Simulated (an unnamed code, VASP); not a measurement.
**PbO (Litharge) in two plane-wave programs**

One calculation is typed for both programs; each brings its own data sets. How far apart do they land? The cell is taken from a series of runs on this material, whose earlier steps may have relaxed, scaled, displaced or heated it; both programs get it as it stands.

Program: the unnamed code. Level of theory: plane waves, with VASP 6.6.1 beside it; HSE06 with D3(BJ). Results are calculated unless marked as measured.

## Step 1: The starting structure

It takes space group P4/nmm (No. 129, tetragonal). The conventional cell has a = 3.990 Å, b = 3.990 Å, c = 5.310 Å, α = 90.00°, β = 90.00°, γ = 90.00°. Nearest to Pb lie 4 O at 2.33 Å. O has 4 Pb at 2.33 Å nearest. Farther neighbours and most contacts between anions are not listed.

Structure file:

```xyz
4
Lattice="3.9900 0.0000 0.0000 0.0000 3.9900 0.0000 0.0000 0.0000 5.3100" Properties=species:S:1:pos:R:3 pbc="T T T"
Pb    0.0000    1.9950    1.0524
Pb    1.9950    0.0000    3.9576
O     0.0000    0.0000    5.1600
O     1.9950    1.9950    5.1600
```

## Step 2: VASP: single point, HSE06 with D3(BJ)

A single point takes one fixed geometry, so differences don't come from the geometry; what else differs is listed under the comparison.

Lines of VASP's logs that name or quote its potential files are left out.

The run reads the wave functions of an earlier VASP run, which isn't shown here.

The input, INCAR:

```
SYSTEM = PbO
PREC = Accurate
ENCUT = 520
EDIFF = 1E-06
NELM = 100
ISMEAR = 0
SIGMA = 0.01
LREAL = .FALSE.
ALGO = Normal
LHFCALC = .TRUE.
AEXX = 0.25
GGA = PE
HFSCREEN = 0.208
IVDW = 12
VDW_S6 = 1
VDW_S8 = 2.31
VDW_A1 = 0.383
VDW_A2 = 5.685
LASPH = .TRUE.
NBANDS = 26
PRECFOCK = Fast
LORBIT = 11
LWAVE = .FALSE.
LCHARG = .FALSE.
KPAR = 4
NCORE = 2
ISIF = 2
```

The input, POSCAR:

```
PbO
1.0
    3.9900000000      0.0000000000      0.0000000000
    0.0000000000      3.9900000000      0.0000000000
    0.0000000000      0.0000000000      5.3100000000
Pb O
2 2
Direct
    0.0000000000      0.5000000000      0.1981920904
    0.5000000000      0.0000000000      0.7453107345
    0.0000000000      0.0000000000      0.9717514124
    0.5000000000      0.5000000000      0.9717514124
```

The input, KPOINTS:

```
Automatic mesh
0
Gamma
4 4 3
0 0 0
```

Potentials, in the order of the species: Pb_d and O (PBE family, release 64).

Command:

```console
mpirun -np 8 vasp_std
```

Numbers of over 12 decimals in the logs are rounded to 6 here.

What it wrote:

```text
[banner, memory and clock lines left out]
running    8 mpi-ranks, on    1 nodes
 distrk:  each k-point on    2 cores,    4 groups
 distr:  one band on    2 cores,    1 groups

 POSCAR found type information on POSCAR PbO
 POSCAR found :  2 types and       4 ions
 LDA part: xc-table for (Slater+PW92), standard interpolation
 found WAVECAR, reading the header
 POSCAR, INCAR and KPOINTS ok, starting setup
 FFT: planning ... GRIDC
 FFT: planning ... GRID_SOFT
 FFT: planning ... GRID
 reading WAVECAR
 the WAVECAR file was read successfully
 initial charge from wavefunction
 entering main loop
       N       E                     dE             d eps       ncg     rms          rms(c)
DAV:   1    -0.264881559206E+02   -0.26488E+02   -0.10119E+00   764   0.108E+01    0.882E-01
DAV:   2    -0.264926855884E+02   -0.45297E-02   -0.12803E-01   796   0.224E+00    0.520E-01
DAV:   3    -0.264920617196E+02    0.62387E-03   -0.22545E-02   944   0.102E+00    0.378E-01
DAV:   4    -0.264910372207E+02    0.10245E-02   -0.12595E-03   904   0.480E-01    0.203E-01
DAV:   5    -0.264907754196E+02    0.26180E-03   -0.10452E-03   858   0.251E-01    0.945E-02
DAV:   6    -0.264906968186E+02    0.78601E-04   -0.73689E-05   796   0.100E-01    0.563E-02
DAV:   7    -0.264906805143E+02    0.16304E-04   -0.49217E-05   850   0.611E-02    0.357E-02
DAV:   8    -0.264906800296E+02    0.48475E-06   -0.10284E-05   740   0.253E-02    0.215E-02
DAV:   9    -0.264906808382E+02   -0.80858E-06   -0.38234E-06   636   0.163E-02
   1 F= -.27688758E+02 E0= -.27688758E+02  d E =-.136652E-44
```

Hardware: 8 MPI ranks of Intel Xeon 6975P-C (Granite Rapids), shared host.

OUTCAR, selected parts (step 2):

```text
ion  position               nearest neighbor table
   1  0.000  0.500  0.198-   3 2.33   4 2.33   3 2.33   4 2.33   2 3.71   2 3.71   2 3.71   2 3.71
                             2 4.05   2 4.05   2 4.05   2 4.05
   2  0.500  0.000  0.745-   3 2.33   4 2.33   4 2.33   3 2.33   1 3.71   1 3.71   1 3.71   1 3.71
                             1 4.05   1 4.05   1 4.05   1 4.05
   3  0.000  0.000  0.972-   2 2.33   2 2.33   1 2.33   1 2.33
   4  0.500  0.500  0.972-   2 2.33   2 2.33   1 2.33   1 2.33

  LATTYP: Found a simple tetragonal cell.
 ALAT       =     3.9900000000
 C/A-ratio  =     1.3308270677

 Subroutine GETGRP returns: Found 16 space group operations
 (whereof  4 operations were pure point group operations)

The static configuration has the point symmetry C_2v.
 The point group associated with its full space group is D_4h.

 Found     12 irreducible k-points:

   k-points           NKPTS =     12   k-points in BZ     NKDIM =     48   number of bands    NBANDS=     26

   dimension x,y,z NGX =    30 NGY =   30 NGZ =   40
   dimension x,y,z NGXF=    60 NGYF=   60 NGZF=   80

   ENCUT  =  520.0 eV  38.22 Ry    6.18 a.u.   7.42  7.42  9.87*2*pi/ulx,y,z

   NELECT =      40.0000    total number of electrons

 k-points in reciprocal lattice and weights: Automatic mesh
   0.00000000  0.00000000  0.00000000       0.021
   0.25000000  0.00000000  0.00000000       0.083
   0.50000000  0.00000000  0.00000000       0.042
   0.25000000  0.25000000  0.00000000       0.083
   0.50000000  0.25000000  0.00000000       0.083
   0.50000000  0.50000000  0.00000000       0.021
   0.00000000  0.00000000  0.33333333       0.042
   0.25000000  0.00000000  0.33333333       0.167
   0.50000000  0.00000000  0.33333333       0.083
   0.25000000  0.25000000  0.33333333       0.167
   0.50000000  0.25000000  0.33333333       0.167
   0.50000000  0.50000000  0.33333333       0.042

  exchange ACFDT corr.  =         0.00000000  see jH, gK, PRB 81, 115126

 average (electrostatic) potential at core
       1 -86.0652       2 -86.0652       3 -63.5550       4 -63.5550

 E-fermi :   4.1331

 k-point     1 :       0.0000    0.0000    0.0000
  band No.  band energies     occupation
    ...
     16      -0.7412      2.00000
     17       1.9036      2.00000
     18       2.0006      2.00000
     19       2.0006      2.00000
     20       4.0361      2.00000
     21       7.0181      0.00000
     22       9.9674      0.00000
     23      10.8207      0.00000
     24      10.8207      0.00000
     25      11.3860      0.00000
    ...

 k-point     2 :       0.2500    0.0000    0.0000
  band No.  band energies     occupation
    ...
     16      -0.3671      2.00000
     17       1.1762      2.00000
     18       1.5648      2.00000
     19       1.7155      2.00000
     20       3.7550      2.00000
     21       8.2411      0.00000
     22       8.5223      0.00000
     23      10.1214      0.00000
     24      10.9815      0.00000
     25      11.1596      0.00000
    ...

 k-point     3 :       0.5000    0.0000    0.0000
  band No.  band energies     occupation
    ...
     16       0.3420      2.00000
     17       0.5682      2.00000
     18       0.5682      2.00000
     19       2.2379      2.00000
     20       2.2379      2.00000
     21       8.0588      0.00000
     22       8.0588      0.00000
     23      11.3620      0.00000
     24      11.3621      0.00000
     25      11.8408      0.00000
    ...

 Edisp (eV)   -1.19808

  Total      -1.77583    -1.77583    -1.95283    -0.00000    -0.00000     0.00000
  in kB     -33.65678   -33.65678   -37.01132    -0.00000    -0.00000     0.00000
  external pressure =      -34.77 kB  Pullay stress =        0.00 kB

  energy-cutoff  :      520.00
  volume of cell :       84.54
      direct lattice vectors                 reciprocal lattice vectors
     3.990000000  0.000000000  0.000000000     0.250626566  0.000000000  0.000000000
     0.000000000  3.990000000  0.000000000     0.000000000  0.250626566  0.000000000
     0.000000000  0.000000000  5.310000000     0.000000000  0.000000000  0.188323917

 POSITION                                       TOTAL-FORCE (eV/Angst)
 -----------------------------------------------------------------------------------
      0.00000      1.99500      1.05240         0.000000      0.000000     -0.443047
      1.99500      0.00000      3.95760         0.000000      0.000000      0.443047
      0.00000      0.00000      5.16000         0.000000     -0.000000      0.000000
      1.99500      1.99500      5.16000        -0.000000     -0.000000      0.000000
 -----------------------------------------------------------------------------------
    total drift:                               -0.000001     -0.000001     -0.000030

  FREE ENERGIE OF THE ION-ELECTRON SYSTEM (eV)
  ---------------------------------------------------
  free  energy   TOTEN  =       -27.6887584361 eV

  energy  without entropy=      -27.6887584361  energy(sigma->0) =      -27.68875844

 total charge
# of ion       s       p       d       tot
------------------------------------------
    1        1.388   0.593   9.881  11.863
    2        1.388   0.593   9.881  11.863
    3        1.579   3.422   0.000   5.001
    4        1.579   3.422   0.000   5.001
--------------------------------------------------
tot          5.935   8.031  19.762  33.728

[... 3 further parts left out ...]
```

The k-mesh is coarse for exact exchange; levels may shift by about 0.1 eV on a finer one.

## Step 3: unnamed code: single point, HSE06 with D3(BJ)

Unnamed-code runs on PAW files that the input asks for by source.

The same cell, functional and mesh now go to the unnamed code, which takes its cutoff from its data sets.

The input, input.yaml:

```yaml
crystal:
  lattice:
    - [3.99, 0.0, 0.0]
    - [0.0, 3.99, 0.0]
    - [0.0, 0.0, 5.31]
  atoms:
    - { symbol: Pb, position: [0.0, 0.5, 0.1981920904] }
    - { symbol: Pb, position: [0.5, 0.0, 0.7453107345] }
    - { symbol: O, position: [0.0, 0.0, 0.9717514124] }
    - { symbol: O, position: [0.5, 0.5, 0.9717514124] }
kpoints:
  mp_grid: { grid: [4, 4, 3] }
hamiltonian:
  xc: hse06
  pseudopotentials: { kind: paw, source: dft }
  dispersion: d3bj
scf:
  occupations: { method: fixed }
  n_extra_bands: 5
  lower_state_search: "off"
  convergence: { dr2_threshold: 1.0e-09 }
output:
  eigenvalues: true
```

Command:

```console
dft run input.yaml --threads 16 --pin off --max-ram 73728MiB --backend cpu --events-out ev --progress --plain --runs-dir out
```

What it wrote:

```text
scf.n_extra_bands = 5 over 28 filled bands (N_el = 56.0): the run solves 33 bands
Engine: dft, aarch64-unknown-linux-gnu
Pseudopotentials: kind: paw
Pseudopotential: Pb, paw, valence charge 22, recommended cutoff 580 eV (normal), Pb.paw
Pseudopotential: O, paw, valence charge 6, recommended cutoff 930 eV (normal), O.paw
Functional definition: HSE06
  parameter a = 0.25
  parameter omega = 0.11/bohr
  exchange = pbe_x - a*pbe_x_sr(omega) + a*exact_x_sr(omega)
  correlation = pbe_c
davidson cushion auto → on  (no smearing: the cushion is to keep the highest requested band from converging to the state above it; pin scf.eigensolver.cushion to override)
Crystal: 4 atoms, lattice volume = 84.536 Å³
Basis set: ecut = 930 eV, 5419 PW (Γ)
Bands: 33, of which v1, the nominal top of the filled ones, is band 28 counted from 1 (27 counted from 0)
Symmetry: 16 space group operations
Space group: P4/nmm (ITA 129), of the structure as read, at distance tolerance 4.4e-5 Å
k-points: 12 of 48
Non-local potential: Pb, projectors of the file, l = 0: 3, l = 1: 3, l = 2: 3, l = 3: 2
Non-local potential: O, projectors of the file, l = 0: 2, l = 1: 2, l = 2: 1
PAW form: soft (Blöchl's): semilocal exchange-correlation on the pseudo side does not see the compensation charge
PAW frozen core: Pb, regenerated for the run's functional, and the local potential with it (the file was generated under x = pbe(κ = 0.804, μ = 0.219515), c = pbe(β = 0.066725))
PAW frozen core: O, regenerated for the run's functional, and the local potential with it (the file was generated under x = pbe(κ = 0.804, μ = 0.219515), c = pbe(β = 0.066725))
PAW one-centre angular grid: Pb, 590 points (default); XC on 64 Gauss nodes
PAW one-centre angular grid: O, 110 points (default); XC on 64 Gauss nodes
Initial density: superposition of atomic densities (chi_scale 0.1, normalization cell, long waves kept (reshape's long-wave potential 0.17 eV rms))
Initial wavefunctions: pseudopotential atomic-orbital guess
Functional: x = pbe(κ = 0.804, μ = 0.219515), c = pbe(β = 0.066725), warm-up for x = pbe(κ = 0.804, μ = 0.219515) + 0.25 (exact − pbe) at short range (hse, ω = 0.207870 Å⁻¹), c = pbe(β = 0.066725); HSE06 as pw.x's `hse` composes it (authors' and Libxc's form: `xc: wpbeh`)
SCF iter   1: F=—  HF=-31722.035990 eV  |F-HF|=—  |Δ(HF+E_count)|=         —  Δρ=4.23e-2  dr2=1.73e0  ethr=1.00e-1  ⟨swp⟩=3.9  Hψ=1027  notcnv=0
preconditioner: auto → none  [insulator: Δε(μ)=1.765 eV  Ē_g=16.104 eV  n_scr=28 (ndim 8)  ℏωp=25.5 eV  f_vac=0.047]
SCF iter   2: F=—  HF=-31721.755177 eV  |F-HF|=—  |Δ(HF+E_count)|=   2.81e-1  Δρ=3.45e-2  dr2=6.66e-1  ethr=3.09e-3  ⟨swp⟩=3.5  Hψ=1123  notcnv=0  defer=1
SCF iter   3: F=—  HF=-31721.716780 eV  |F-HF|=—  |Δ(HF+E_count)|=   3.84e-2  Δρ=1.75e-2  dr2=3.76e-1  ethr=1.19e-3  ⟨swp⟩=3.2  Hψ=1015  notcnv=0  defer=1
iter 4 solved again at ethr=4.97e-5 eV; its pass at ethr=6.71e-4 eV (dr2=2.78e-2 eV) is discarded
SCF iter   4: F=—  HF=-31721.657769 eV  |F-HF|=—  |Δ(HF+E_count)|=   5.90e-2  Δρ=5.68e-3  dr2=2.78e-2  ethr=4.97e-5  ⟨swp⟩=2.1  Hψ=1768  notcnv=0
SCF iter   5: F=—  HF=-31721.658224 eV  |F-HF|=—  |Δ(HF+E_count)|=   4.55e-4  Δρ=9.82e-4  dr2=6.90e-4  ethr=4.96e-5  ⟨swp⟩=3.0  Hψ=938  notcnv=0
SCF iter   6: F=-31721.658549 eV  HF=-31721.658526 eV  |F-HF|=2.38e-5  |Δ(HF+E_count)|=   3.02e-4  Δρ=2.39e-4  dr2=2.14e-5  ethr=1.23e-6  ⟨swp⟩=3.0  Hψ=1027  notcnv=0
SCF 1 stopped early in 6 iterations: F = -31721.658549 eV  dr2 = 2.14e-5
  greatest PAW one-centre occupation: 1.000 electrons in one spin orbital (limit 2), on the Pb atom at site 1 (counted from 0), in its partial waves of l = 0
Initial density: handed on by an earlier stage of this run
Initial wavefunctions: those handed on with the density
Functional: x = pbe(κ = 0.804, μ = 0.219515) + 0.25 (exact − pbe) at short range (hse, ω = 0.207870 Å⁻¹), c = pbe(β = 0.066725); HSE06 as pw.x's `hse` composes it (authors' and Libxc's form: `xc: wpbeh`)
Exchange kernel: α = 0.2500, screened, ω = 0.2079 Å⁻¹, Wigner–Seitz truncation, v(0) = 1034.5265 eV·Å³, q-mesh 4×4×3, nearest image of the exchange supercell L = 15.93 Å, pair-density grid 40×40×54, without the augmentation charges, whose exchange is taken in its separable form by FFT convolution over the k-point mesh (the finest that the files' search goes to), smooth part of the exact exchange by density-matrix convolution
Frozen-core exchange: fock
SCF iter   1: F=—  HF=-31726.599274 eV  |F-HF|=—  |Δ(HF+E_count)|=         —  Δρ=9.15e-3  dr2=8.55e-2  ethr=3.83e-7  ⟨swp⟩=6.8  Hψ=2071  notcnv=0
preconditioner: auto → none  [insulator: Δε(μ)=2.236 eV  Ē_g=17.890 eV  n_scr=28 (ndim 8)  ℏωp=25.5 eV  f_vac=0.162]
SCF iter   2: F=—  HF=-31726.575830 eV  |F-HF|=—  |Δ(HF+E_count)|=   2.34e-2  Δρ=2.28e-3  dr2=4.87e-3  ethr=3.83e-7  ⟨swp⟩=4.8  Hψ=1665  notcnv=0
SCF iter   3: F=—  HF=-31726.592657 eV  |F-HF|=—  |Δ(HF+E_count)|=   1.68e-2  Δρ=1.37e-3  dr2=1.07e-3  ethr=3.83e-7  ⟨swp⟩=4.0  Hψ=1500  notcnv=0
SCF iter   4: F=—  HF=-31726.592356 eV  |F-HF|=—  |Δ(HF+E_count)|=   3.01e-4  Δρ=2.06e-4  dr2=5.44e-5  ethr=3.83e-7  ⟨swp⟩=3.0  Hψ=1239  notcnv=0
SCF iter   5: F=-31726.592549 eV  HF=-31726.592562 eV  |F-HF|=1.34e-5  |Δ(HF+E_count)|=   2.07e-4  Δρ=1.42e-4  dr2=1.79e-5  ethr=6.02e-8  ⟨swp⟩=3.6  Hψ=1212  notcnv=0
SCF 2 stopped early in 5 iterations: F = -31726.592549 eV  dr2 = 1.79e-5
hybrid outer 1: dexx = +1.994e-2 eV, tail = 4.84e-5 eV
Exchange kernel: α = 0.2500, screened, ω = 0.2079 Å⁻¹, Wigner–Seitz truncation, v(0) = 1034.5265 eV·Å³, q-mesh 4×4×3, nearest image of the exchange supercell L = 15.93 Å, pair-density grid 40×40×54, without the augmentation charges, whose exchange is taken in its separable form by FFT convolution over the k-point mesh (the finest that the files' search goes to), smooth part of the exact exchange by density-matrix convolution
Frozen-core exchange: fock
SCF iter   1: F=—  HF=-31726.592708 eV  |F-HF|=—  |Δ(HF+E_count)|=         —  Δρ=3.23e-5  dr2=6.19e-7  ethr=4.33e-7  ⟨swp⟩=2.2  Hψ=878  notcnv=0
preconditioner: auto → none  [insulator: Δε(μ)=2.137 eV  Ē_g=17.841 eV  n_scr=28 (ndim 8)  ℏωp=25.5 eV  f_vac=0.170]
SCF iter   2: F=—  HF=-31726.592709 eV  |F-HF|=—  |Δ(HF+E_count)|=   9.47e-7  Δρ=2.88e-5  dr2=7.02e-7  ethr=8.07e-10  ⟨swp⟩=4.0  Hψ=1325  notcnv=0
iter 3 solved again at ethr=4.60e-11 eV; its pass at ethr=8.07e-10 eV (dr2=2.58e-8 eV) is discarded
SCF iter   3: F=—  HF=-31726.592709 eV  |F-HF|=—  |Δ(HF+E_count)|=   1.40e-7  Δρ=7.04e-6  dr2=2.84e-8  ethr=4.60e-11  ⟨swp⟩=2.0  Hψ=1848  notcnv=0
SCF iter   4: F=—  HF=-31726.592709 eV  |F-HF|=—  |Δ(HF+E_count)|=   1.92e-8  Δρ=2.07e-6  dr2=5.51e-9  ethr=4.50e-11  ⟨swp⟩=3.4  Hψ=970  notcnv=0
SCF iter   5: F=-31726.592709 eV  HF=-31726.592709 eV  |F-HF|=2.18e-11  |Δ(HF+E_count)|=   1.09e-9  Δρ=2.65e-7  dr2=2.03e-10  ethr=8.75e-12  ⟨swp⟩=3.0  Hψ=990  notcnv=0
SCF 3 converged in 5 iterations: F = -31726.592709 eV  dr2 = 2.03e-10
hybrid outer 2: dexx = +8.716e-7 eV, tail = 2.19e-9 eV, Δε = 2.21e-3 eV (about 1.92e-5 eV left of the loop's levels)
hybrid SCF converged: 2 outer / 10 inner (+6 warm-up), last move |dexx| = 8.72e-7 eV, tail = 2.19e-9 eV
Stability not checked: this state was not tested for a lower state beside it, because the functional holds exact exchange (a hybrid, or Hartree-Fock), whose exchange loop this test does not read (fock_operator; see scf.lower_state_search)
Free energy (F): -31726.592709 eV
Frozen-core exchange: fock
Harris-Foulkes:  -31726.592709 eV  (|F-HF|=2.18e-11)
Internal energy: -31726.592709 eV  (E = F + TS)
E sigma→0 (E₀):  -31726.592709 eV
Fermi energy:    8.832269 eV
--- Per-component energies (eV) ---
  E_band       = -1582.168332
  E_kinetic    = 2088.131080
  E_local      = -12318.588473  (includes V_loc(G=0)·N_el)
  E_nonlocal   = 2953.757416
  E_hartree    = 4072.851702
  E_xc         = -524.796139
  E_vxc        = -641.620796  (∫ρ·V_xc dr)
  E_exx        = -219.269540  (= α·E_x^exact, valence–valence)
  E_paw        = -21242.582770  (= ΣΔE_a)
  E_vpaw       = -1371.011646  (= ΣTr[D̂ρ^β])
  E_aug_tail   = -0.000005  (compensation charges beyond the density's cutoff)
  E_ewald      = -6531.414259
  E_disp       = -1.198350  (pairwise vdW)
  E_core_change = -3.483371  (= ΣΔE_core)
  E_smearing   = -0.000000  (= −TS)
  E_closure    = -0.000000  (closes the sum)
  Σ components = -31726.592709   (vs F -31726.592709, Δ=-3.64e-12)
--- Band table (eV; the first three rows and the last of 12) ---
  k-point 0: bands = [... 24 lower, 6.7043, 6.7994, 6.7994, 8.8323, 11.8396, 14.7857, 15.6145, 15.6145, ... 1 higher]
  k-point 1: bands = [... 24 lower, 6.6842, 6.7862, 6.7862, 7.9735, 11.6555, 14.2157, 14.2157, 14.3708, ... 1 higher]
  k-point 2: bands = [... 24 lower, 5.9737, 6.3656, 6.5140, 8.5451, 13.0572, 13.3234, 14.9227, 15.7958, ... 1 higher]
  k-point 11: bands = [... 24 lower, 6.6401, 6.6401, 7.4621, 7.4621, 12.2031, 12.2031, 15.1923, 15.1923, ... 1 higher]
```

Wall time 12 s (16 threads of Arm Neoverse V2, shared host); peak memory 5.8 GiB.

## Step 4: Side by side

Known differences besides the potentials themselves: exact exchange at q = 0 is treated differently, which shows on coarse meshes; VASP keeps PBE cores, the unnamed code makes them for the functional; fixed occupations in the unnamed code, narrow Gaussian smearing in VASP; the data sets hold 56 valence electrons in the unnamed code (on PAW files that the input asks for by source) and 40 in VASP; the cutoff is 930 eV in the unnamed code and 520 eV in VASP; VASP takes a coarser grid for exact exchange (PRECFOCK = Fast). Total energies have different zeros and are not compared.

Compared:

```tsv
quantity	unnamed code	VASP	difference
gap on the k mesh (eV)	2.138	2.138	0.000
```

A gap on the mesh is an upper bound, since the band edges may lie between its points; neither run holds spin-orbit coupling, which can move the band edges of a compound of Pb.

## Step 5: What came out

```yaml
difference_in_gap_on_the_k_mesh_single_point_hse06_with_d3_bj: -3.0e-5 eV
```

What this shows: The difference in gap on the k mesh is -3.0e-5 eV (single point, HSE06 with D3(BJ)), within the 0.08 eV picked in this series as the mark of a large difference. The data sets hold unlike numbers of valence electrons (56 in the unnamed code and 40 in VASP), so part of the differences may come from the potentials. Such differences can come from data sets, numerical settings and the points named under the comparisons, not from the functional's error against experiment.

[Lines on the potential files, build, host, timing and source positions are cut from VASP's logs without a mark.]

[Logs are printed without paths, hosts, clocks, repeated set-up lines and the standing remarks that a program may print on its own settings, such as how far it seeks lower states.]

[Hosts, paths, dates, database ids (printed as entryN), source tags and the programs' standing remarks are cut or masked in the printed files.]

[VASP runs that did not converge can be left out without a line of their own.]
